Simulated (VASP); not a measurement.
# TiRe (Pm-3m) in VASP: single point with PBEsol

Aim: the single point of TiRe with PBEsol.

All numbers are computed with VASP 6.6.1; they aren't measurements. Logs are shortened: lines on timing, memory, paths and dates and some standing lists are left out, and cuts for length are marked.

## 1. The cell of the first run

Symmetry: Pm-3m, No. 221, cubic system. Conventional cell: a = 3.179 Å, b = 3.179 Å, c = 3.179 Å, α = 90.00°, β = 90.00°, γ = 90.00°. Ti (site symmetry m-3m) has 8 Re at 2.75 Å and 6 Ti at 3.18 Å within 3.6 Å. Within 3.6 Å of Re (site symmetry m-3m) lie 8 Ti at 2.75 Å and 6 Re at 3.18 Å.

## 2. Single point, PBEsol (volume scaled by 1.06)

INCAR

```
PREC = Accurate
ENCUT = 520
EDIFF = 1E-6
ISMEAR = -1
SIGMA = 0.05
LREAL = False
LASPH = True
NELM = 80
ALGO = Normal
ISIF = 2
LWAVE = False
LCHARG = True
GGA = PS
LELF = True
LVHAR = True
NBANDS = 16
```

KPOINTS

```
regular mesh
0
Gamma
  13 13 13
```

POSCAR

```
TiRe
1.0
    3.1791527803      0.0000000000      0.0000000000
    0.0000000000      3.1791527803      0.0000000000
    0.0000000000      0.0000000000      3.1791527803
Ti Re
1 1
Direct
    0.5000000000      0.5000000000      0.5000000000
    0.0000000000      0.0000000000      0.0000000000
```

Potentials or basis: VASP PAW PBE potentials, release 64 (Ti_sv, Re).

Launch:

```console
cat potpaw_PBE.64/Ti_sv/POTCAR potpaw_PBE.64/Re/POTCAR > POTCAR
mpirun -np 1 vasp_std > vasp.out
```

OUTCAR:

```text
PREC = Accurate
   ENCUT = 520
   EDIFF = 1E-6
   ISMEAR = -1
   LREAL = False
   LASPH = True
   NELM = 80
   ISIF = 2
   GGA = PS

 ion  position               nearest neighbor table
   1  0.500  0.500  0.500-   2 2.75   2 2.75   2 2.75   2 2.75   2 2.75   2 2.75   2 2.75   2 2.75

   2  0.000  0.000  0.000-   1 2.75   1 2.75   1 2.75   1 2.75   1 2.75   1 2.75   1 2.75   1 2.75

  LATTYP: Found a simple cubic cell.
 ALAT       =     3.1791527803

  Lattice vectors:

 A1 = (   3.1791527803,   0.0000000000,   0.0000000000)
 A2 = (   0.0000000000,   3.1791527803,   0.0000000000)
 A3 = (   0.0000000000,   0.0000000000,   3.1791527803)

Analysis of symmetry for initial positions (statically):
=====================================================================
 Subroutine PRICEL returns:
 Original cell was already a primitive cell.

 Routine SETGRP: Setting up the symmetry group for a
 simple cubic supercell.

 Subroutine GETGRP returns: Found 48 space group operations
 (whereof 48 operations were pure point group operations)
 out of a pool of 48 trial point group operations.

The static configuration has the point symmetry O_h .

Analysis of symmetry for dynamics (positions and initial velocities):
=====================================================================
 Subroutine PRICEL returns:
 Original cell was already a primitive cell.

 Routine SETGRP: Setting up the symmetry group for a
 simple cubic supercell.

 Subroutine GETGRP returns: Found 48 space group operations
 (whereof 48 operations were pure point group operations)
 out of a pool of 48 trial point group operations.

The dynamic configuration has the point symmetry O_h .

 Subroutine INISYM returns: Found 48 space group operations
 (whereof 48 operations are pure point group operations),
 and found     1 'primitive' translations

----------------------------------------------------------------------------------------

                                     Primitive cell

  volume of cell :      32.1317

  direct lattice vectors                    reciprocal lattice vectors
     3.179152780  0.000000000  0.000000000     0.314549211  0.000000000  0.000000000
     0.000000000  3.179152780  0.000000000     0.000000000  0.314549211  0.000000000
     0.000000000  0.000000000  3.179152780     0.000000000  0.000000000  0.314549211

  length of vectors
[... 81 lines left out ...]
   NELM   =     80;   NELMIN=  2; NELMDL= -5     # of ELM steps
   EDIFF  = 0.1E-05   stopping-criterion for ELM
   LREAL  =      F    real-space projection
   EDIFFG = 0.1E-04   stopping-criterion for IOM
   NSW    =      0    number of steps for IOM
   IBRION =     -1    ionic relax: 0-MD 1-quasi-New 2-CG
   NFREE  =      0    steps in history (QN), initial steepest desc. (CG)
   ISIF   =      2    stress and relaxation
   ISYM   =      2    0-nonsym 1-usesym 2-fastsym
   POTIM  = 0.5000    time-step for ionic-motion
   TEBEG  =    0.0;   TEEND  =   0.0 temperature during run
   PSTRESS=    0.0 pullay stress
   NELECT =      19.0000    total number of electrons
   NUPDOWN=      -1.0000    fix difference up-down
   EMIN   =  10.00;   EMAX   =-10.00  energy-range for DOS
   EFERMI =   0.00;   METHOD = LEGACY
   ISMEAR =    -1;   SIGMA  =   0.05  broadening in eV -4-tet -1-fermi 0-gaus
   EFERMI_NEDOS =   21; number of points for ismear=-14 and -15
   IALGO  =     38    algorithm
   IMIX   =      4    mixing-type and parameters
     AMIX     =   0.40;   BMIX     =  1.00
     AMIX_MAG =   1.60;   BMIX_MAG =  1.00
  volume/ion in A,a.u.               =      16.07       108.42
  Fermi-wavevector in a.u.,A,eV,Ry     =   1.374088  2.596650 25.689413  1.888119
  Thomas-Fermi vector in A             =   2.499546
   LORBIT       =      0    0 simple, 1 ext, 2 COOP (PROOUT), +10 PAW based schemes
   GGA     = PS    functional components
   LHFCALC =     F    Hartree Fock is set to
   AEXX    =    0.0000 exact exchange contribution
   IVDW    =     0    specifies the selected vdW correction
   LEPSILON=     F    determine dielectric tensor
   LRPA    =     F    only Hartree local field effects (RPA)
 non-spin polarized calculation
  energy-cutoff  :      520.00
  volume of cell :       32.13
 maximum number of plane-waves:       886
 NGX is ok and might be reduce to    24
   NGX = 11   NGY = 11   NGZ = 11

 number of electron      18.9999998 magnetization

 Free energy of the ion-electron system (eV)
  ---------------------------------------------------
  ext. energy  EPLUGINS =         0.00000000
  ---------------------------------------------------
  free energy    TOTEN  =       -22.34343359 eV

  energy without entropy =      -22.32885398  energy(sigma->0) =      -22.33614378

 E-fermi :   7.3282     XC(G=0): -12.6967

 val. band max:        7.3113759190   @ k =   0.4615   0.3077   0.1538
 cond. band min:       7.3333719443   @ k =   0.3077   0.2308   0.0000
 fundamental gap:      0.0219960253
 Fermi energy:         7.3281902709

 k-point     1 :       0.0000    0.0000    0.0000
  band No.  band energies     occupation
      1     -48.6647      2.00000
      2     -24.9350      2.00000
      3     -24.9350      2.00000
      4     -24.9350      2.00000
      5      -0.0663      2.00000
      6       3.5481      2.00000
[... 433 lines left out ...]
      3     -25.0316      2.00000
      4     -24.9198      2.00000
      5       2.9879      2.00000
      6       4.0050      2.00000
[... 8 lines left out ...]
     15      12.0757      0.00000
     16      12.5423      0.00000

 [... further k-points ...]

------------------------ aborting loop because EDIFF is reached ----------------------------------------

  FORCE on cell =-STRESS in cart. coord.  units (eV):
  Direction    XX          YY          ZZ          XY          YZ          ZX
  --------------------------------------------------------------------------------------
  -------------------------------------------------------------------------------------
  Total       -3.7992824     -3.7992824     -3.7992824      0.0000000      0.0000000     -0.0000000
  in kB     -189.4427352   -189.4427352   -189.4427352      0.0000000      0.0000000     -0.0000000
  external PRESSURE =    -189.4427352 kB  Pullay stress =       0.0000000 kB

 VOLUME and BASIS-vectors are now :
 -----------------------------------------------------------------------------
  energy-cutoff  :      520.00
  volume of cell :       32.13
      direct lattice vectors                 reciprocal lattice vectors
     3.179152780  0.000000000  0.000000000     0.314549211  0.000000000  0.000000000
     0.000000000  3.179152780  0.000000000     0.000000000  0.314549211  0.000000000
     0.000000000  0.000000000  3.179152780     0.000000000  0.000000000  0.314549211

 POSITION                                       TOTAL-FORCE (eV/Angst)
 -----------------------------------------------------------------------------------
      1.58958      1.58958      1.58958         0.000000      0.000000      0.000000
      0.00000      0.00000      0.00000         0.000000      0.000000      0.000000
 -----------------------------------------------------------------------------------
    total drift:                                0.000000      0.000000     -0.000000

  FREE ENERGIE OF THE ION-ELECTRON SYSTEM (eV)
  ---------------------------------------------------
  free  energy   TOTEN  =       -22.3434335866 eV

  energy  without entropy=      -22.3288539803  energy(sigma->0) =      -22.33614378
```

Wall time 24 s (1 thread of Intel Xeon Platinum 8259CL at 2.50GHz (Skylake/Cascade Lake), shared host); peak memory 0.17 GiB.

Results:

```
Free energy : -22.3434 eV
Pressure    : -18.9 GPa
```

Levels at points of the mesh, in eV from the Fermi level:
```csv
k point,band 6,band 7,band 8,band 9,band 10,band 11,band 12,band 13
"(0.00, 0.00, 0.00)",-3.78,-3.78,0.03,0.03,0.03,2.75,2.75,4.44
```

Caveat: the PAW data sets were made with another functional, which shifts forces and pressure a little; spin-orbit coupling is left out, which moves the levels of the heavy elements.
